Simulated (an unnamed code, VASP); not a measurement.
# AlCu: VASP beside the unnamed code

Wanted: the spread between two codes on one cell, functional and k mesh. Of the first pair: The cell is taken from a series of runs on this material, whose earlier steps may have relaxed, scaled, displaced or heated it; both programs get it as it stands.

Program: the unnamed code. Level of theory: plane waves, with VASP 6.6.1 beside it; LDA. Results are calculated unless marked as measured.

**1. Set-up**

The structure is cubic, space group Pm-3m (No. 221). The conventional cell has a = 2.923 Å, b = 2.923 Å, c = 2.923 Å, α = 90.00°, β = 90.00°, γ = 90.00°. Nearest to Al lie 8 Cu at 2.53 Å. Cu has 8 Al at 2.53 Å nearest. Farther neighbours are not listed.

**2. VASP: relaxation of cell and atoms, LDA, pair 1**

The relaxed volume is the usual yardstick between codes: in a stiff, nearly cubic crystal its relative difference is about their pressure difference at one cell divided by the bulk modulus.

Lines of VASP's logs that name or quote its potential files are left out.

Input file INCAR:

```
SYSTEM = AlCu
PREC = Accurate
ENCUT = 600
EDIFF = 1E-07
NELM = 120
ISMEAR = 1
SIGMA = 0.15
LREAL = .FALSE.
ALGO = Normal
GGA = CA
NBANDS = 13
LASPH = .TRUE.
LORBIT = 11
LWAVE = .FALSE.
LCHARG = .FALSE.
ISIF = 3
IBRION = 2
NSW = 80
EDIFFG = -0.005
GGA_COMPAT = .FALSE.
NELMIN = 4
```

Input file POSCAR:

```
AlCu
1.0
    2.9227680000      0.0000000000      0.0000000000
    0.0000000000      2.9227680000      0.0000000000
    0.0000000000      0.0000000000      2.9227680000
Al Cu
1 1
Direct
    0.0000000000      0.0000000000      0.0000000000
    0.5000000000      0.5000000000      0.5000000000
```

Input file KPOINTS:

```
Automatic mesh
0
Gamma
12 12 12
0 0 0
```

The projector-augmented-wave data sets are Al and Cu (LDA family, release 64).

Run with:

```sh
$ mpirun -np 1 vasp_std
```

Numbers of over 12 decimals in the logs are rounded to 6 here.

Output:

```text
[banner, memory and clock lines left out]
running    1 mpi-ranks, on    1 nodes
 distrk:  each k-point on    1 cores,    1 groups
 distr:  one band on    1 cores,    1 groups

 POSCAR found type information on POSCAR AlCu
 POSCAR found :  2 types and       2 ions
 LDA part: xc-table for (Slater(with rela. corr.)+CA(PZ))
 , standard interpolation
 POSCAR, INCAR and KPOINTS ok, starting setup
 FFT: planning ... GRIDC
 FFT: planning ... GRID_SOFT
 FFT: planning ... GRID
 WAVECAR not read
 entering main loop
       N       E                     dE             d eps       ncg     rms          rms(c)
DAV:   1     0.556499207086E+02    0.55650E+02   -0.67598E+03  2276   0.157E+03
DAV:   2    -0.887354566273E+01   -0.64523E+02   -0.58921E+02  2289   0.232E+02
DAV:   3    -0.111828049717E+02   -0.23093E+01   -0.22357E+01  2741   0.506E+01
DAV:   4    -0.112211028831E+02   -0.38298E-01   -0.38274E-01  2583   0.528E+00
DAV:   5    -0.112220764421E+02   -0.97356E-03   -0.97352E-03  3020   0.867E-01    0.123E+01
DAV:   6    -0.116074449424E+02   -0.38537E+00   -0.40686E+01  2509   0.175E+02    0.927E+00
DAV:   7    -0.928103836852E+01    0.23264E+01   -0.79916E+00  2599   0.820E+01    0.101E+00
DAV:   8    -0.925318092264E+01    0.27857E-01   -0.46031E-01  3045   0.167E+01    0.116E+00
DAV:   9    -0.923097243254E+01    0.22208E-01   -0.72825E-02  2891   0.699E+00    0.767E-02
DAV:  10    -0.923101123237E+01   -0.38800E-04   -0.11630E-03  2614   0.309E-01    0.517E-02
DAV:  11    -0.923096663336E+01    0.44599E-04   -0.41066E-04  3225   0.558E-01    0.185E-02
DAV:  12    -0.923096067914E+01    0.59542E-05   -0.22972E-05  3298   0.119E-01    0.642E-03
DAV:  13    -0.923096069637E+01   -0.17226E-07   -0.38791E-07  2354   0.547E-03
   1 F= -.92309607E+01 E0= -.92308189E+01  d E =-.923096E+01
 curvature:   0.00 expect dE= 0.000E+00 dE for cont linesearch  0.000E+00
 trial: gam= 0.00000 g(F)=  0.000E+00 g(S)=  0.154E-02 ort = 0.000E+00 (trialstep = 0.100E+01)
 search vector abs. value=  0.154E-02
 bond charge predicted
       N       E                     dE             d eps       ncg     rms          rms(c)
DAV:   1    -0.926148338571E+01   -0.30523E-01   -0.42042E-01  2474   0.179E+01    0.145E+00
DAV:   2    -0.925300720444E+01    0.84762E-02   -0.41604E-01  2574   0.186E+01    0.940E-01
DAV:   3    -0.923173495501E+01    0.21272E-01   -0.11521E-01  2549   0.974E+00    0.255E-01
DAV:   4    -0.923063399099E+01    0.11010E-02   -0.18092E-03  3126   0.104E+00    0.156E-02
DAV:   5    -0.923063434884E+01   -0.35785E-06   -0.39858E-05  3073   0.860E-02    0.133E-02
DAV:   6    -0.923063292447E+01    0.14244E-05   -0.45597E-06  3412   0.370E-02    0.109E-03
DAV:   7    -0.923063295667E+01   -0.32202E-07   -0.10332E-07  1496   0.535E-03
   2 F= -.92306330E+01 E0= -.92304664E+01  d E =0.327740E-03
 trial-energy change:    0.000328  1 .order   -0.000019   -0.001538    0.001501
 step:   0.3505(harm=  0.5062)  dis= 0.00000  next Energy=    -9.231215 (dE=-0.255E-03)
 bond charge predicted
       N       E                     dE             d eps       ncg     rms          rms(c)
DAV:   1    -0.924435904235E+01   -0.13726E-01   -0.17706E-01  2494   0.115E+01    0.966E-01
DAV:   2    -0.924167218873E+01    0.26869E-02   -0.19132E-01  2559   0.126E+01    0.638E-01
DAV:   3    -0.923152185703E+01    0.10150E-01   -0.50483E-02  2559   0.654E+00    0.149E-01
DAV:   4    -0.923111792091E+01    0.40394E-03   -0.51407E-04  2689   0.344E-01    0.184E-02
DAV:   5    -0.923111114021E+01    0.67807E-05   -0.30306E-05  3242   0.122E-01    0.703E-03
DAV:   6    -0.923111084294E+01    0.29728E-06   -0.25312E-06  3381   0.237E-02    0.105E-03
DAV:   7    -0.923111086144E+01   -0.18503E-07   -0.90063E-08  1352   0.647E-03
   3 F= -.92311109E+01 E0= -.92309589E+01  d E =-.150165E-03
 curvature:  -0.23 expect dE=-0.225E-06 dE for cont linesearch -0.225E-06
 trial: gam=-0.02466 g(F)=  0.290E-66 g(S)=  0.985E-06 ort = 0.389E-04 (trialstep = 0.870E+00)
 search vector abs. value=  0.731E-09
 reached required accuracy - stopping structural energy minimisation
```

From OUTCAR (step 2):

```text
ion  position               nearest neighbor table
   1  0.000  0.000  0.000-   2 2.53   2 2.53   2 2.53   2 2.53   2 2.53   2 2.53   2 2.53   2 2.53

  LATTYP: Found a simple cubic cell.
 ALAT       =     2.9227680000

 Subroutine GETGRP returns: Found 48 space group operations
 (whereof 48 operations were pure point group operations)

The static configuration has the point symmetry O_h .

 Found     84 irreducible k-points:

   k-points           NKPTS =     84   k-points in BZ     NKDIM =     84   number of bands    NBANDS=     13

   dimension x,y,z NGX =    24 NGY =   24 NGZ =   24
   dimension x,y,z NGXF=    48 NGYF=   48 NGZF=   48

   ENCUT  =  600.0 eV  44.10 Ry    6.64 a.u.   5.84  5.84  5.84*2*pi/ulx,y,z

   NELECT =      14.0000    total number of electrons

 k-points in reciprocal lattice and weights: Automatic mesh
   0.00000000  0.00000000  0.00000000       0.001
   0.08333333  0.00000000  0.00000000       0.003
   0.16666667  0.00000000  0.00000000       0.003
   0.25000000  0.00000000  0.00000000       0.003
   0.33333333  0.00000000  0.00000000       0.003
   0.41666667  0.00000000  0.00000000       0.003
   0.50000000  0.00000000  0.00000000       0.002
   0.08333333  0.08333333  0.00000000       0.007
   0.16666667  0.08333333  0.00000000       0.014
[...]
0.50000000  0.50000000  0.41666667       0.003
   0.50000000  0.50000000  0.50000000       0.001

 average (electrostatic) potential at core
       1 -69.4104       2 -63.8507

 E-fermi :   9.7642

 k-point     1 :       0.0000    0.0000    0.0000
  band No.  band energies     occupation
    ...
      2       4.4502      2.00000
      3       4.4502      2.00000
      4       5.5715      2.00000
      5       5.5715      2.00000
      6       5.5715      2.00000
      7      13.7509      0.00000
      8      13.7509      0.00000
      9      13.7509      0.00000
     10      16.2733      0.00000
     11      16.2733      0.00000
    ...

 k-point     2 :       0.0833    0.0000    0.0000
  band No.  band energies     occupation
    ...
      2       4.4576      2.00000
      3       4.4694      2.00000
      4       5.5360      2.00000
      5       5.5360      2.00000
      6       5.5755      2.00000
      7      12.4324     -0.00000
      8      13.8996      0.00000
      9      13.8996      0.00000
     10      16.3116      0.00000
     11      17.3808      0.00000
    ...

 k-point     3 :       0.1667    0.0000    0.0000
  band No.  band energies     occupation
    ...
      2       4.4558      2.00000
      3       4.5222      2.00000
      4       5.4418      2.00000
      5       5.4418      2.00000
      6       5.5863      2.00000
      7      10.4381     -0.00000
      8      14.3339      0.00000
      9      14.3339      0.00000
     10      16.4243      0.00000
     11      18.6134      0.00000
    ...

  Total        0.0036895      0.0036895      0.0036895     -0.0000000     -0.0000000     -0.0000000
  in kB        0.2358778      0.2358778      0.2358778     -0.0000000     -0.0000000     -0.0000000
  external PRESSURE =       0.2358778 kB  Pullay stress =       0.0000000 kB

  energy-cutoff  :      600.00
  volume of cell :       25.06
      direct lattice vectors                 reciprocal lattice vectors
     2.926370636  0.000000000 -0.000000000     0.341720214  0.000000000 -0.000000000
    -0.000000000  2.926370636  0.000000000    -0.000000000  0.341720214  0.000000000
     0.000000000 -0.000000000  2.926370636     0.000000000  0.000000000  0.341720214

 POSITION                                       TOTAL-FORCE (eV/Angst)
 -----------------------------------------------------------------------------------
      0.00000      0.00000      0.00000        -0.000000      0.000000      0.000000
      1.46319      1.46319      1.46319         0.000000     -0.000000      0.000000
 -----------------------------------------------------------------------------------
    total drift:                                0.000000      0.000000     -0.000000

  FREE ENERGIE OF THE ION-ELECTRON SYSTEM (eV)
  ---------------------------------------------------
  free  energy   TOTEN  =        -9.2311108614 eV

  energy  without entropy=       -9.2306548583  energy(sigma->0) =       -9.23095886

 reached required accuracy - stopping structural energy minimisation

 total charge
# of ion       s       p       d       tot
------------------------------------------
    1        0.384   0.406   0.000   0.790
    2        0.505   0.497   9.153  10.155
--------------------------------------------------
tot          0.889   0.903   9.153  10.945

[... 3 further parts left out ...]
```

CONTCAR:

```
AlCu
   1.00000000000000
     2.9263706361750352    0.0000000000000000   -0.0000000000000000
    -0.0000000000000000    2.9263706361750352    0.0000000000000000
     0.0000000000000000   -0.0000000000000000    2.9263706361750352
  Al              Cu
     1     1
Direct
     0.0000000000000000    0.0000000000000000    0.0000000000000000
     0.5000000000000000    0.5000000000000000    0.5000000000000000
```

**3. The unnamed code: relaxation of cell and atoms, LDA, pair 1**

The unnamed code runs on its default PAW (the set named soft_2) files.

The same cell, functional (in two slightly different forms), mesh and smearing now go to the unnamed code, which takes its cutoff from its data sets.

Input file input.yaml:

```yaml
crystal:
  lattice:
    - [2.9227677523, 0.0, 0.0]
    - [0.0, 2.9227677523, 0.0]
    - [0.0, 0.0, 2.9227677523]
  atoms:
    - { symbol: Al, position: [0.0, 0.0, 0.0] }
    - { symbol: Cu, position: [0.5, 0.5, 0.5] }
kpoints:
  mp_grid: { grid: [12, 12, 12] }
hamiltonian:
  xc: lda
scf:
  occupations: { method: methfessel_paxton, width: 0.15 }
output:
  forces: true
  stress: true
  eigenvalues: true
  write_density: true
  write_potential: true
  elf: true
  volumetric_format: npy
relax:
  adjacent_minimum: "off"
  f_tol: 0.001
  max_steps: 60
  cell: { stress_tol: 0.01 }
```

Run with:

```sh
$ dft run input.yaml --threads 2 --pin off --max-ram 5120MiB --backend cpu --events-out ev --progress --plain --runs-dir out
```

Output:

```text
Engine: dft, aarch64-unknown-linux-gnu
Pseudopotentials: kind: paw
Pseudopotential: Al, paw, valence charge 3, recommended cutoff 420 eV (normal), Al.paw
Pseudopotential: Cu, paw, valence charge 19, recommended cutoff 420 eV (normal), Cu.paw
Functional definition: SPW92
  exchange = slater_x
  correlation = pw_c
Crystal: 2 atoms, lattice volume = 24.968 Å³
Basis set: ecut = 420 eV, 461 PW (Γ)
Bands: 15, of which v1, the nominal top of the filled ones, is band 11 counted from 1 (10 counted from 0)
Symmetry: 48 space group operations
Space group: Pm-3m (ITA 221), of the structure as read, at distance tolerance 2.9e-5 Å
k-points: 84 of 1728
Non-local potential: Al, projectors of the file, l = 0: 2, l = 1: 2, l = 2: 1
Non-local potential: Cu, projectors of the file, l = 0: 3, l = 1: 2, l = 2: 3, l = 3: 1
PAW form: soft (Blöchl's): semilocal exchange-correlation on the pseudo side does not see the compensation charge
PAW frozen core: Al, regenerated for the run's functional, and the local potential with it (the file was generated under x = pbe(κ = 0.804, μ = 0.219515), c = pbe(β = 0.066725))
PAW frozen core: Cu, regenerated for the run's functional, and the local potential with it (the file was generated under x = pbe(κ = 0.804, μ = 0.219515), c = pbe(β = 0.066725))
PAW one-centre angular grid: Al, 110 points (default); XC on 64 Gauss nodes
PAW one-centre angular grid: Cu, 590 points (default); XC on 64 Gauss nodes
Initial density: superposition of atomic densities (neutral atoms: chi_scale 0, normalization atom), corrected by the library's trained network
Initial wavefunctions: pseudopotential atomic-orbital guess
Functional: x = slater, c = lda
SCF iter   1: F=—  HF=-7068.944612 eV  |F-HF|=—  |Δ(HF+E_count)|=         —  Δρ=1.82e-2  dr2=3.51e-2  ethr=1.77e-3  ⟨swp⟩=4.2  Hψ=5647  notcnv=0
preconditioner: auto → none  [metal: Δε(μ)=0.062 eV  Ē_g=10.234 eV  σ=0.150 eV  W_gap=0.33  n_scr=6 (ndim 8)  ℏωp=27.8 eV  f_vac=0.000  D(μ)=0.47/eV (n_scr^D=0)  sad-step TF]
SCF iter   2: F=—  HF=-7068.936717 eV  |F-HF|=—  |Δ(HF+E_count)|=   7.89e-3  S|Δr|=    0.00e0  Δρ=2.98e-3  dr2=1.36e-3  ethr=1.60e-4  ⟨swp⟩=2.0  Hψ=2600  notcnv=0  defer=2
SCF iter   3: F=—  HF=-7068.936277 eV  |F-HF|=—  |Δ(HF+E_count)|=   4.40e-4  S|Δr|=    0.00e0  Δρ=1.91e-3  dr2=3.89e-4  ethr=6.18e-6  ⟨swp⟩=1.9  Hψ=1748  notcnv=0  defer=2
SCF iter   4: F=—  HF=-7068.936189 eV  |F-HF|=—  |Δ(HF+E_count)|=   8.80e-5  S|Δr|=    0.00e0  Δρ=6.27e-4  dr2=4.39e-5  ethr=1.77e-6  ⟨swp⟩=1.0  Hψ=1253  notcnv=0  defer=2
SCF iter   5: F=—  HF=-7068.936181 eV  |F-HF|=—  |Δ(HF+E_count)|=   7.66e-6  S|Δr|=    0.00e0  Δρ=1.06e-4  dr2=1.35e-6  ethr=2.00e-7  ⟨swp⟩=1.0  Hψ=1253  notcnv=0  defer=2
SCF iter   6: F=-7068.936181 eV  HF=-7068.936181 eV  |F-HF|=2.85e-9  |Δ(HF+E_count)|=   3.07e-7  S|Δr|=    0.00e0  Δρ=1.02e-5  dr2=1.20e-8  ethr=4.55e-10  ⟨swp⟩=6.2  Hψ=7221  notcnv=0
SCF 1 converged in 6 iterations: F = -7068.936181 eV  dr2 = 1.20e-8
  greatest PAW one-centre occupation: 1.000 electrons in one spin orbital (limit 2), on the Cu atom at site 1 (counted from 0), in its partial waves of l = 0
relax step   1: F+E_penalty+E_count = -7068.93618084 eV  Δ(F+E_penalty+E_count) = +0.000e0 eV  max|allowed force component| = 4.306e-30 eV/Å  Δτ_max = 0.0000 Å  P = -0.040 GPa  Ω = 24.968 Å³  (6 SCF iters, dr2 threshold 1.00e-7 eV, accepted)
[...]
relax step   2: F+E_penalty+E_count = -7068.93618409 eV  Δ(F+E_penalty+E_count) = -3.242e-6 eV  max|allowed force component| = 3.767e-29 eV/Å  Δτ_max = 0.0000 Å  P = -0.016 GPa  Ω = 24.964 Å³  energy of the carried Pulay correction = +2.483e-6 eV  (4 SCF iters, dr2 threshold 3.98e-9 eV, accepted)
[...]
relax step   3: F+E_penalty+E_count = -7068.93618584 eV  Δ(F+E_penalty+E_count) = -1.752e-6 eV  max|allowed force component| = 4.076e-30 eV/Å  Δτ_max = 0.0000 Å  P = +0.000 GPa  Ω = 24.961 Å³  energy of the carried Pulay correction = +4.099e-6 eV  (4 SCF iters, dr2 threshold 6.18e-10 eV, accepted)
[...]
relax step   4: F+E_penalty+E_count = -7068.93618584 eV  Δ(F+E_penalty+E_count) = -2.865e-10 eV  max|allowed force component| = 4.421e-30 eV/Å  Δτ_max = 0.0000 Å  P = +0.000 GPa  Ω = 24.961 Å³  stress off target by 1.31e-5 GPa  SCF on the basis re-selected at this cell (its energy is not comparable with the rows above)  (5 SCF iters)
basis re-selected at this cell: Δ(F+E_penalty+E_count) = -2.865e-10 eV, ΔP = -0.000 GPa vs the last step (what re-selecting the basis moved, of the pressure what is left beyond the Pulay correction that the steps carried, after the strain that the cell walked since its last selection, with what the two solves' SCF thresholds leave and, on support functions, any second-order correction that the steps lacked; it is no  [...]
SCF converged after 5 iterations
Stability not checked: this state was not tested for a lower state beside it, because cold or Methfessel-Paxton smearing, or corrected tetrahedra, fill the levels in a way that the test cannot read (fill_not_monotonic; see scf.lower_state_search)
Free energy (F): -7068.936186 eV
Harris-Foulkes:  -7068.936186 eV  (|F-HF|=9.09e-13)
Internal energy: -7068.935995 eV  (E = F + TS)
E sigma→0 (E₀):  -7068.936138 eV
Entropy (-TS):   -0.000191 eV (-0.095 meV/atom)
Fermi energy:    14.031733 eV
--- Per-component energies (eV) ---
  E_band       = -414.025752
  E_kinetic    = 326.699018
  E_local      = -5099.798324  (includes V_loc(G=0)·N_el)
  E_nonlocal   = 401.320900
  E_hartree    = 2278.193928
  E_xc         = -130.629671
  E_vxc        = -147.742872  (∫ρ·V_xc dr)
  E_paw        = -2033.721177  (= ΣΔE_a)
  E_vpaw       = -450.892536  (= ΣTr[D̂ρ^β])
  E_aug_tail   = 0.000203  (compensation charges beyond the density's cutoff)
  E_ewald      = -2811.506249
  E_core_change = 0.505377  (= ΣΔE_core)
  E_smearing   = -0.000191  (= −TS)
  E_closure    = 0.000000  (closes the sum)
  Σ components = -7068.936186   (vs F -7068.936186, Δ=0.00e0)
--- Forces (eV/Å), atoms counted from 1 ---
  atom   1  Al     0.00000000    -0.00000000     0.00000000
  atom   2  Cu    -0.00000000     0.00000000     0.00000000
  max |Σ_I F_I| component: 7.99e-30 eV/Å
--- Stress (GPa, compression-positive) ---
        0.000013       0.000000       0.000000
        0.000000       0.000013       0.000000
        0.000000       0.000000       0.000013
  P = ⅓ Tr σ = 0.0000 GPa (0.000 kbar)
--- Band table (eV; the first three rows and the last of 84) ---
  k-point 0: bands = [... 7 lower, 9.8774, 9.8774, 9.8774, 18.0180, 18.0180, 18.0180, 20.5385, 20.5385]
  k-point 1: bands = [... 7 lower, 9.8409, 9.8409, 9.8814, 16.7015, 18.1671, 18.1671, 20.5752, 21.6411]
  k-point 2: bands = [... 7 lower, 9.7446, 9.7446, 9.8926, 14.7094, 18.6023, 18.6023, 20.6833, 22.8713]
  k-point 83: bands = [... 7 lower, 10.3378, 10.3378, 14.6268, 14.6268, 14.6268, 16.2712, 16.4498, 16.4498]
--- Relaxed structure (3 steps of the walk, 3 accepted, 1 SCFs on fresh bases) ---
  F+E_penalty+E_count = -7068.93618584 eV   max|allowed force component| = 4.421e-30 eV/Å   (the final SCF, on the basis selected at the relaxed cell)
  cell:  # Å, volume = 24.9607 Å³
    - [2.922486, 0, 0.0]
    - [0, 2.922486, 0]
    - [0.0, 0, 2.922486]
  atoms:
    - { symbol: Al, position: [0, 0, 0] }
    - { symbol: Cu, position: [0.5, 0.5, 0.5] }
```

Run time: 3.5 s. Hardware: 2 threads of Arm Neoverse V2, shared host; peak memory 0.31 GiB.

Reading the cycles: dr2 is the Hartree energy of the density residual (eV), the measure of convergence; HF is the Harris–Foulkes estimate of the energy, which meets the free energy F at convergence.

[end of part 1 of 2]

[Lines on the potential files, build, host, timing and source positions are cut from VASP's logs without a mark.]

[Logs are printed without paths, hosts, clocks, repeated set-up lines and the standing remarks that a program may print on its own settings, such as how far it seeks lower states.]

[Hosts, paths, dates, database ids (printed as entryN), source tags and the programs' standing remarks are cut or masked in the printed files.]

[VASP runs that did not converge can be left out without a line of their own.]
